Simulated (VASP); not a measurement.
**ZnTePbO with BLYP: from relaxation to properties**

Wanted: the relaxed cell of ZnTePbO and its properties. The steps: rough relaxation of the start cell, relaxing cell and atoms (BLYP), density, ELF and potential (BLYP), band structure (BLYP), density of states (BLYP) and zone-centre phonons (BLYP). The cell is invented: it takes the structure of a Materials Project entry for ZnCdTe2 (space group 160 there), with some of its atoms replaced by other elements, volume scaled by an estimate. It may not be a known or stable phase.

Program: VASP 6.6.1. Level of theory: BLYP; plane waves and PAW (Pb_d, Te, Zn, O); invented cell. Results are calculated unless marked as measured.

### 1. Set-up

Before any relaxation, the start is as follows. The structure is trigonal, space group R3m (No. 160). The conventional cell has a = 4.244 Å, b = 4.244 Å, c = 20.784 Å, α = 90.00°, β = 90.00°, γ = 120.00°. Nearest to Pb lie 3 O at 2.64 Å and 1 Te at 2.68 Å. Te has 3 Zn at 2.57 Å and 1 Pb at 2.68 Å nearest. Zn has 1 O at 2.50 Å and 3 Te at 2.57 Å nearest. Nearest to O lie 1 Zn at 2.50 Å and 3 Pb at 2.64 Å. It derives from ZnCdTe2. it takes the structure of a Materials Project entry for ZnCdTe2 (space group 160 there), with some of its atoms replaced by other elements, volume scaled by an estimate. Farther neighbours and most contacts between anions are not listed.

Coordinates:

```cif
data_structure
_symmetry_space_group_name_H-M 'R3m:H'
_symmetry_Int_Tables_number 160
_cell_length_a 4.2441
_cell_length_b 4.2441
_cell_length_c 20.7837
_cell_angle_alpha 90.000
_cell_angle_beta 90.000
_cell_angle_gamma 120.000
_cell_volume 324.21
loop_
_atom_site_label
_atom_site_type_symbol
_atom_site_symmetry_multiplicity
_atom_site_Wyckoff_symbol
_atom_site_fract_x
_atom_site_fract_y
_atom_site_fract_z
_atom_site_occupancy
Pb1 Pb 3 a 0.00000 0.00000 0.00061 1
Te1 Te 3 a 0.00000 0.00000 0.12967 1
Zn1 Zn 3 a 0.33333 0.66667 0.16646 1
O1 O 3 a 0.33333 0.66667 0.28660 1
```

### 2. Rough relaxation of the start cell

The start is only an estimate, so a cheap relaxation brings it near a minimum before any careful run. BLYP comes from molecular chemistry and underbinds dense solids.

INCAR reads:

```
SYSTEM = ZnTePbO
PREC = Normal
ENCUT = 520
EDIFF = 1E-05
NELM = 60
ISMEAR = -1
SIGMA = 0.05
LREAL = .FALSE.
ALGO = Fast
GGA = B5
ALDAX = 1
AGGAX = 1
AGGAC = 1
ALDAC = 0
NBANDS = 25
LORBIT = 11
LWAVE = .FALSE.
LCHARG = .FALSE.
KPAR = 2
IBRION = 2
NSW = 40
ISIF = 3
EDIFFG = -0.04
```

POSCAR reads:

```
ZnTePbO
1.0
    2.1220480000      1.2251650000      6.9278950000
   -2.1220480000      1.2251650000      6.9278950000
    0.0000000000     -2.4503300000      6.9278950000
Pb Te Zn O
1 1 1 1
Direct
    0.9993940000      0.9993940000      0.9993940000
    0.8703300000      0.8703300000      0.8703300000
    0.5002070000      0.5002070000      0.5002070000
    0.3800690000      0.3800690000      0.3800690000
```

KPOINTS reads:

```
Automatic mesh
0
Gamma
5 5 5
0 0 0
```

PAW data sets: Pb_d, Te, Zn and O (PBE family, release 64).

The run is started by

```
$ mpirun -np 2 vasp_std
```

The log of the run:

```text
[banner, memory and clock lines left out]
running    2 mpi-ranks, on    1 nodes
 distrk:  each k-point on    1 cores,    2 groups
 distr:  one band on    1 cores,    1 groups

 POSCAR found type information on POSCAR PbTeZnO
 POSCAR found :  4 types and       4 ions
|                                                                             |
|               ----> ADVICE to this user running VASP <----                  |
|                                                                             |
|     You enforced a specific xc type in the INCAR file but a different       |
|     [... a line on the potential file left out ...]
|     I HOPE YOU KNOW WHAT YOU ARE DOING!                                     |
|                                                                             |

 LDA part: xc-table for (Slater(with rela. corr.)+VWN5), standard interpolation
 POSCAR, INCAR and KPOINTS ok, starting setup
 FFT: planning ... GRIDC
 FFT: planning ... GRID_SOFT
 FFT: planning ... GRID
 WAVECAR not read
 entering main loop
       N       E                     dE             d eps       ncg     rms          rms(c)
DAV:   1     0.332593371561E+03    0.33259E+03   -0.17946E+04   950   0.163E+03
DAV:   2     0.244753336145E+02   -0.30812E+03   -0.30014E+03   991   0.389E+02
DAV:   3    -0.145902718895E+02   -0.39066E+02   -0.38443E+02  1217   0.142E+02
DAV:   4    -0.160353497065E+02   -0.14451E+01   -0.14409E+01  1066   0.312E+01
DAV:   5    -0.160832098881E+02   -0.47860E-01   -0.47851E-01  1275   0.576E+00    0.118E+01
RMM:   6    -0.131432273223E+02    0.29400E+01   -0.12015E+01   975   0.173E+01    0.103E+01
RMM:   7    -0.123111050115E+02    0.83212E+00   -0.20347E+00   979   0.119E+01    0.349E+00
RMM:   8    -0.121134572901E+02    0.19765E+00   -0.59963E-01  1028   0.569E+00    0.159E+00
RMM:   9    -0.121183737845E+02   -0.49165E-02   -0.31161E-01  1020   0.370E+00    0.454E-01
RMM:  10    -0.121198156334E+02   -0.14418E-02   -0.48805E-02  1181   0.169E+00    0.344E-01
RMM:  11    -0.121188386608E+02    0.97697E-03   -0.10186E-02  1048   0.751E-01    0.113E-01
RMM:  12    -0.121191297811E+02   -0.29112E-03   -0.28216E-03  1151   0.397E-01    0.774E-02
RMM:  13    -0.121191980843E+02   -0.68303E-04   -0.60574E-04  1152   0.178E-01    0.564E-02
RMM:  14    -0.121192000605E+02   -0.19763E-05   -0.24617E-04   960   0.103E-01    0.195E-02
RMM:  15    -0.121191962112E+02    0.38493E-05   -0.49770E-05   780   0.555E-02
   1 F= -.12119196E+02 E0= -.12119135E+02  d E =-.121192E+02
 curvature:   0.00 expect dE= 0.000E+00 dE for cont linesearch  0.000E+00
 trial: gam= 0.00000 g(F)=  0.216E+01 g(S)=  0.625E+00 ort = 0.000E+00 (trialstep = 0.100E+01)
 search vector abs. value=  0.278E+01
 bond charge predicted
       N       E                     dE             d eps       ncg     rms          rms(c)
DAV:   1    -0.159657355849E+02   -0.38465E+01   -0.12882E+03  1137   0.424E+02    0.181E+01
RMM:   2    -0.138508404391E+02    0.21149E+01   -0.44426E+01   964   0.687E+01    0.696E+00
RMM:   3    -0.137215886343E+02    0.12925E+00   -0.87536E+00  1053   0.246E+01    0.588E+00
RMM:   4    -0.133960198202E+02    0.32557E+00   -0.13763E+00  1120   0.112E+01    0.383E+00
RMM:   5    -0.132795175154E+02    0.11650E+00   -0.54721E-01  1102   0.610E+00    0.114E+00
RMM:   6    -0.132778438204E+02    0.16737E-02   -0.11266E-01  1181   0.274E+00    0.369E-01
RMM:   7    -0.132783349270E+02   -0.49111E-03   -0.18229E-02  1192   0.120E+00    0.128E-01
RMM:   8    -0.132785651534E+02   -0.23023E-03   -0.46574E-03  1208   0.602E-01    0.829E-02
RMM:   9    -0.132786209924E+02   -0.55839E-04   -0.11112E-03  1196   0.250E-01    0.174E-02
RMM:  10    -0.132786289570E+02   -0.79646E-05   -0.19322E-04  1092   0.103E-01    0.144E-02
RMM:  11    -0.132786298613E+02   -0.90425E-06   -0.33232E-05   692   0.511E-02
   2 F= -.13278630E+02 E0= -.13278630E+02  d E =-.115943E+01
[... from here on, the cycles between the ionic steps are left out ...]
   3 F= -.13286585E+02 E0= -.13286585E+02  d E =-.116739E+01
   4 F= -.13294633E+02 E0= -.13294633E+02  d E =-.117544E+01
   5 F= -.13504149E+02 E0= -.13504149E+02  d E =-.209516E+00
   6 F= -.13568068E+02 E0= -.13568068E+02  d E =-.273434E+00
   7 F= -.13688018E+02 E0= -.13688017E+02  d E =-.119950E+00
   8 F= -.13761032E+02 E0= -.13761031E+02  d E =-.192964E+00
   9 F= -.13796940E+02 E0= -.13796939E+02  d E =-.228872E+00
  10 F= -.13808187E+02 E0= -.13808186E+02  d E =-.240119E+00
  11 F= -.13896688E+02 E0= -.13896688E+02  d E =-.885012E-01
  12 F= -.13903915E+02 E0= -.13903915E+02  d E =-.957279E-01
  13 F= -.13905863E+02 E0= -.13905863E+02  d E =-.976759E-01
  14 F= -.13905890E+02 E0= -.13905890E+02  d E =-.977029E-01
  15 F= -.13907718E+02 E0= -.13907717E+02  d E =-.182776E-02
  16 F= -.13911037E+02 E0= -.13911037E+02  d E =-.514737E-02
  17 F= -.13911417E+02 E0= -.13911417E+02  d E =-.552687E-02
 curvature:  -1.68 expect dE=-0.644E-03 dE for cont linesearch -0.498E-07
 trial: gam= 0.11787 g(F)=  0.189E-03 g(S)=  0.195E-03 ort =-0.993E-05 (trialstep = 0.113E+01)
 search vector abs. value=  0.427E-03
 bond charge predicted
       N       E                     dE             d eps       ncg     rms          rms(c)
DAV:   1    -0.139129649044E+02   -0.15505E-02   -0.86467E-02  1038   0.258E+00    0.241E-01
RMM:   2    -0.139120163649E+02    0.94854E-03   -0.39627E-03   953   0.612E-01    0.128E-01
RMM:   3    -0.139116882080E+02    0.32816E-03   -0.84904E-04  1026   0.257E-01    0.613E-02
RMM:   4    -0.139116053018E+02    0.82906E-04   -0.34897E-04  1011   0.146E-01    0.232E-02
RMM:   5    -0.139116067532E+02   -0.14514E-05   -0.76288E-05   929   0.900E-02
  18 F= -.13911607E+02 E0= -.13911607E+02  d E =-.190033E-03
 trial-energy change:   -0.000190  1 .order   -0.000232   -0.000432   -0.000033
 step:   1.2231(harm=  1.2231)  dis= 0.00196  next Energy=   -13.911651 (dE=-0.234E-03)
 reached required accuracy - stopping structural energy minimisation
```

It took 15 min on 2 MPI ranks of Intel Xeon Platinum 8488C (Sapphire Rapids), shared host; peak memory 0.62 GiB; 29 min of CPU time.

The logs omit lines about the potential files and the build; timing stands in the text.

OUTCAR, selected parts (step 2):

```text
ion  position               nearest neighbor table
   1  0.999  0.999  0.999-   4 2.64   4 2.64   4 2.64   2 2.68
   2  0.870  0.870  0.870-   3 2.57   3 2.57   3 2.57   1 2.68
   3  0.500  0.500  0.500-   4 2.50   2 2.57   2 2.57   2 2.57
   4  0.380  0.380  0.380-   3 2.50   1 2.64   1 2.64   1 2.64

  LATTYP: Found a trigonal (rhomboedric) cell.
 ALAT       =     7.3484587583
 COS(alpha) =     0.8332184952

 Subroutine GETGRP returns: Found  6 space group operations
 (whereof  6 operations were pure point group operations)

The static configuration has the point symmetry C_3v.

 Found     19 irreducible k-points:

   k-points           NKPTS =     19   k-points in BZ     NKDIM =     19   number of bands    NBANDS=     25

   dimension x,y,z NGX =    42 NGY =   42 NGZ =   42
   dimension x,y,z NGXF=    84 NGYF=   84 NGZF=   84

   ENCUT  =  520.0 eV  38.22 Ry    6.18 a.u.  13.66 13.66 13.66*2*pi/ulx,y,z

   NELECT =      38.0000    total number of electrons

 k-points in reciprocal lattice and weights: Automatic mesh
   0.00000000  0.00000000  0.00000000       0.008
   0.20000000 -0.00000000  0.00000000       0.048
   0.40000000  0.00000000 -0.00000000       0.048
   0.20000000  0.20000000  0.00000000       0.048
   0.40000000  0.20000000  0.00000000       0.096
  -0.40000000  0.20000000  0.00000000       0.096
  -0.20000000  0.20000000  0.00000000       0.048
   0.40000000  0.40000000 -0.00000000       0.048
  -0.40000000  0.40000000  0.00000000       0.048
[...]
0.40000000  0.40000000  0.40000000       0.016
  -0.40000000  0.40000000  0.40000000       0.048

 average (electrostatic) potential at core
       1 -94.2909       2 -90.3804       3 -35.4489       4 -71.3184

 E-fermi :   4.0630

 k-point     1 :       0.0000    0.0000    0.0000
  band No.  band energies     occupation
    ...
     15       0.9289      2.00000
     16       0.9289      2.00000
     17       2.2270      2.00000
     18       3.3785      2.00000
     19       3.3785      2.00000
     20       5.5361      0.00000
     21       7.0257      0.00000
     22       7.3586      0.00000
     23       7.3586      0.00000
     24       8.7058      0.00000
    ...

 k-point     2 :       0.2000   -0.0000    0.0000
  band No.  band energies     occupation
    ...
     15       0.7317      2.00000
     16       0.9660      2.00000
     17       1.8936      2.00000
     18       2.2128      2.00000
     19       2.9616      2.00000
     20       6.1370      0.00000
     21       6.6322      0.00000
     22       7.1076      0.00000
     23       7.5955      0.00000
     24       8.8095      0.00000
    ...

 k-point     3 :       0.4000    0.0000   -0.0000
  band No.  band energies     occupation
    ...
     15       0.4224      2.00000
     16       0.4410      2.00000
     17       1.0925      2.00000
     18       2.4279      2.00000
     19       2.6408      2.00000
     20       5.3862      0.00000
     21       6.3346      0.00000
     22       6.6971      0.00000
     23       7.9182      0.00000
     24       8.8402      0.00000
    ...

  Total        0.0420785      0.0420785      0.0031225      0.0000000      0.0000000      0.0000000
  in kB        0.6119200      0.6119200      0.0454078      0.0000000      0.0000000      0.0000000
  external PRESSURE =       0.4230826 kB  Pullay stress =       0.0000000 kB

  energy-cutoff  :      520.00
  volume of cell :      110.17
      direct lattice vectors                 reciprocal lattice vectors
     2.168416601  1.251935925  6.763942129     0.230582998  0.133127154  0.049280926
    -2.168416601  1.251935925  6.763942129    -0.230582998  0.133127154  0.049280926
    -0.000000000 -2.503871850  6.763942129     0.000000000 -0.266254308  0.049280926

 POSITION                                       TOTAL-FORCE (eV/Angst)
 -----------------------------------------------------------------------------------
     -0.00000      0.00000      0.49346        -0.000000      0.000000      0.025284
     -0.00000      0.00000     17.53397        -0.000000     -0.000000      0.005108
     -0.00000      0.00000      9.74475         0.000000     -0.000000     -0.010654
     -0.00000      0.00000      7.73852         0.000000      0.000000     -0.019739
 -----------------------------------------------------------------------------------
    total drift:                               -0.000000     -0.000001      0.039607

  FREE ENERGIE OF THE ION-ELECTRON SYSTEM (eV)
  ---------------------------------------------------
  free  energy   TOTEN  =       -13.9116067532 eV

  energy  without entropy=      -13.9116066113  energy(sigma->0) =      -13.91160668

 reached required accuracy - stopping structural energy minimisation

 total charge
# of ion       s       p       d       tot
------------------------------------------
    1        1.482   0.453   9.840  11.776
    2        1.368   2.061   0.019   3.448
    3        0.535   0.414   9.795  10.744
    4        1.572   3.320   0.000   4.892
--------------------------------------------------
tot          4.958   6.249  19.654  30.860

[... 3 further parts left out ...]
```

CONTCAR:

```
ZnTePbO
   1.00000000000000
     2.1684166011480812    1.2519359251275748    6.7639421287764963
    -2.1684166011480812    1.2519359251275748    6.7639421287764963
    -0.0000000000000000   -2.5038718502551496    6.7639421287764963
  Pb              Te              Zn              O
     1     1     1     1
Direct
     0.0243179442252335    0.0243179442252335    0.0243179442252335
     0.8640905081490926    0.8640905081490926    0.8640905081490926
     0.4802301771350263    0.4802301771350263    0.4802301771350263
     0.3813613704906547    0.3813613704906547    0.3813613704906547
```

The gap is read on the k-mesh alone, so it is an upper bound where the band edges lie off the mesh. This relaxation is a rough one on cheap settings, only to bring the start near its minimum. The PAW data sets were made with PBE, which is usual practice but a small mismatch for other functionals. The run keeps the 6 symmetry operations of its start, so it cannot find a distortion of lower symmetry.

The steps of the relaxation:

| step | energy less that of the first step (eV) | largest force (eV/Å) | pressure (GPa) | volume (Å³) |
| --- | --- | --- | --- | --- |
| 1 | 0.0000 | 5.4581 | 4.95 | 108.07 |
| 2 | -1.1594 | 1.2056 | -2.29 | 121.52 |
| 3 | -1.1674 | 1.1609 | -2.43 | 122.30 |
| 4 | -1.1754 | 1.0781 | -2.77 | 123.86 |
| 5 | -1.3850 | 1.2275 | -0.47 | 115.59 |
| 6 | -1.4489 | 1.3344 | 2.63 | 107.95 |
| 7 | -1.5688 | 1.1261 | 2.69 | 106.63 |
| 8 | -1.6418 | 0.9092 | 4.76 | 102.69 |
| 9 | -1.6777 | 0.5790 | 3.20 | 104.72 |
| 10 | -1.6890 | 0.4517 | 3.85 | 103.68 |
| 11 | -1.7775 | 0.1983 | 1.07 | 108.73 |
| 12 | -1.7847 | 0.1337 | -0.51 | 112.29 |
| 13 | -1.7867 | 0.1378 | -0.18 | 111.29 |
| 14 | -1.7867 | 0.1402 | -0.08 | 111.05 |
| 15 | -1.7885 | 0.1071 | -0.04 | 110.91 |
| 16 | -1.7918 | 0.0431 | -0.04 | 110.49 |
| 17 | -1.7922 | 0.0529 | -0.03 | 110.30 |
| 18 | -1.7924 | 0.0253 | 0.04 | 110.17 |

| conventional cell, symmetrised | before | after | change |
| --- | --- | --- | --- |
| a (Å) | 4.244 | 4.337 | +2.2 % |
| b (Å) | 4.244 | 4.337 | +2.2 % |
| c (Å) | 20.784 | 20.292 | -2.4 % |
| volume (Å³/atom) | 27.02 | 27.54 | +1.9 % |

The atoms that moved most (Å, as changes of fractional coordinates times the final cell):

| atom | dx | dy | dz | length |
| --- | --- | --- | --- | --- |
| Pb1 | 0.000 | 0.000 | 0.506 | 0.506 |
| Zn3 | 0.000 | 0.000 | -0.405 | 0.405 |
| Te2 | 0.000 | 0.000 | -0.127 | 0.127 |
| O4 | 0.000 | 0.000 | 0.026 | 0.026 |

The relaxed structure:

```cif
data_structure
_symmetry_space_group_name_H-M 'P 1'
_symmetry_Int_Tables_number 1
_cell_length_a 7.2125
_cell_length_b 7.2125
_cell_length_c 7.2125
_cell_angle_alpha 34.993
_cell_angle_beta 34.993
_cell_angle_gamma 34.993
_cell_volume 110.17
loop_
_atom_site_label
_atom_site_type_symbol
_atom_site_fract_x
_atom_site_fract_y
_atom_site_fract_z
_atom_site_occupancy
Pb1 Pb 0.02432 0.02432 0.02432 1
Te2 Te 0.86409 0.86409 0.86409 1
Zn3 Zn 0.48023 0.48023 0.48023 1
O4 O 0.38136 0.38136 0.38136 1
```

Numbers from this step:

| Property | Result |
| --- | --- |
| electrons | 38 |
| bands | 25 |
| irreducible k-points | 19 |
| symmetry operations | 6 |
| free energy (TOTEN) | -13.91 eV |
| Fermi energy | 4.063 eV |
| pressure | 0.04231 GPa |
| metallic | no |
| valence top at k | 0, 0, 0 |
| conduction bottom at k | -0.4, -0.4, 0.2 |
| least direct gap at k | 0.4, 0.4, 0.4 |
| SCF cycles over all ionic steps | 152 |
| gap on the k-mesh | 1.377 eV |
| least direct gap on the k-mesh | 1.857 eV |

It ends with a largest force of 0.025 eV/Å and a pressure of 0.04 GPa.

(Part 1 of 4 ends here.)

[Lines on the potential files, build, host, timing and source positions are cut from VASP's logs without a mark.]

[Logs are printed without paths, hosts, clocks, repeated set-up lines and the standing remarks that a program may print on its own settings, such as how far it seeks lower states.]

[Hosts, paths, dates, database ids (printed as entryN), source tags and the programs' standing remarks are cut or masked in the printed files.]

[A measured line is paired with the nearest computed mode of its activity, which favours agreement.]

[In band tables of VASP the shares of atoms and orbitals are scaled to a sum of 1 inside the atoms' spheres.]
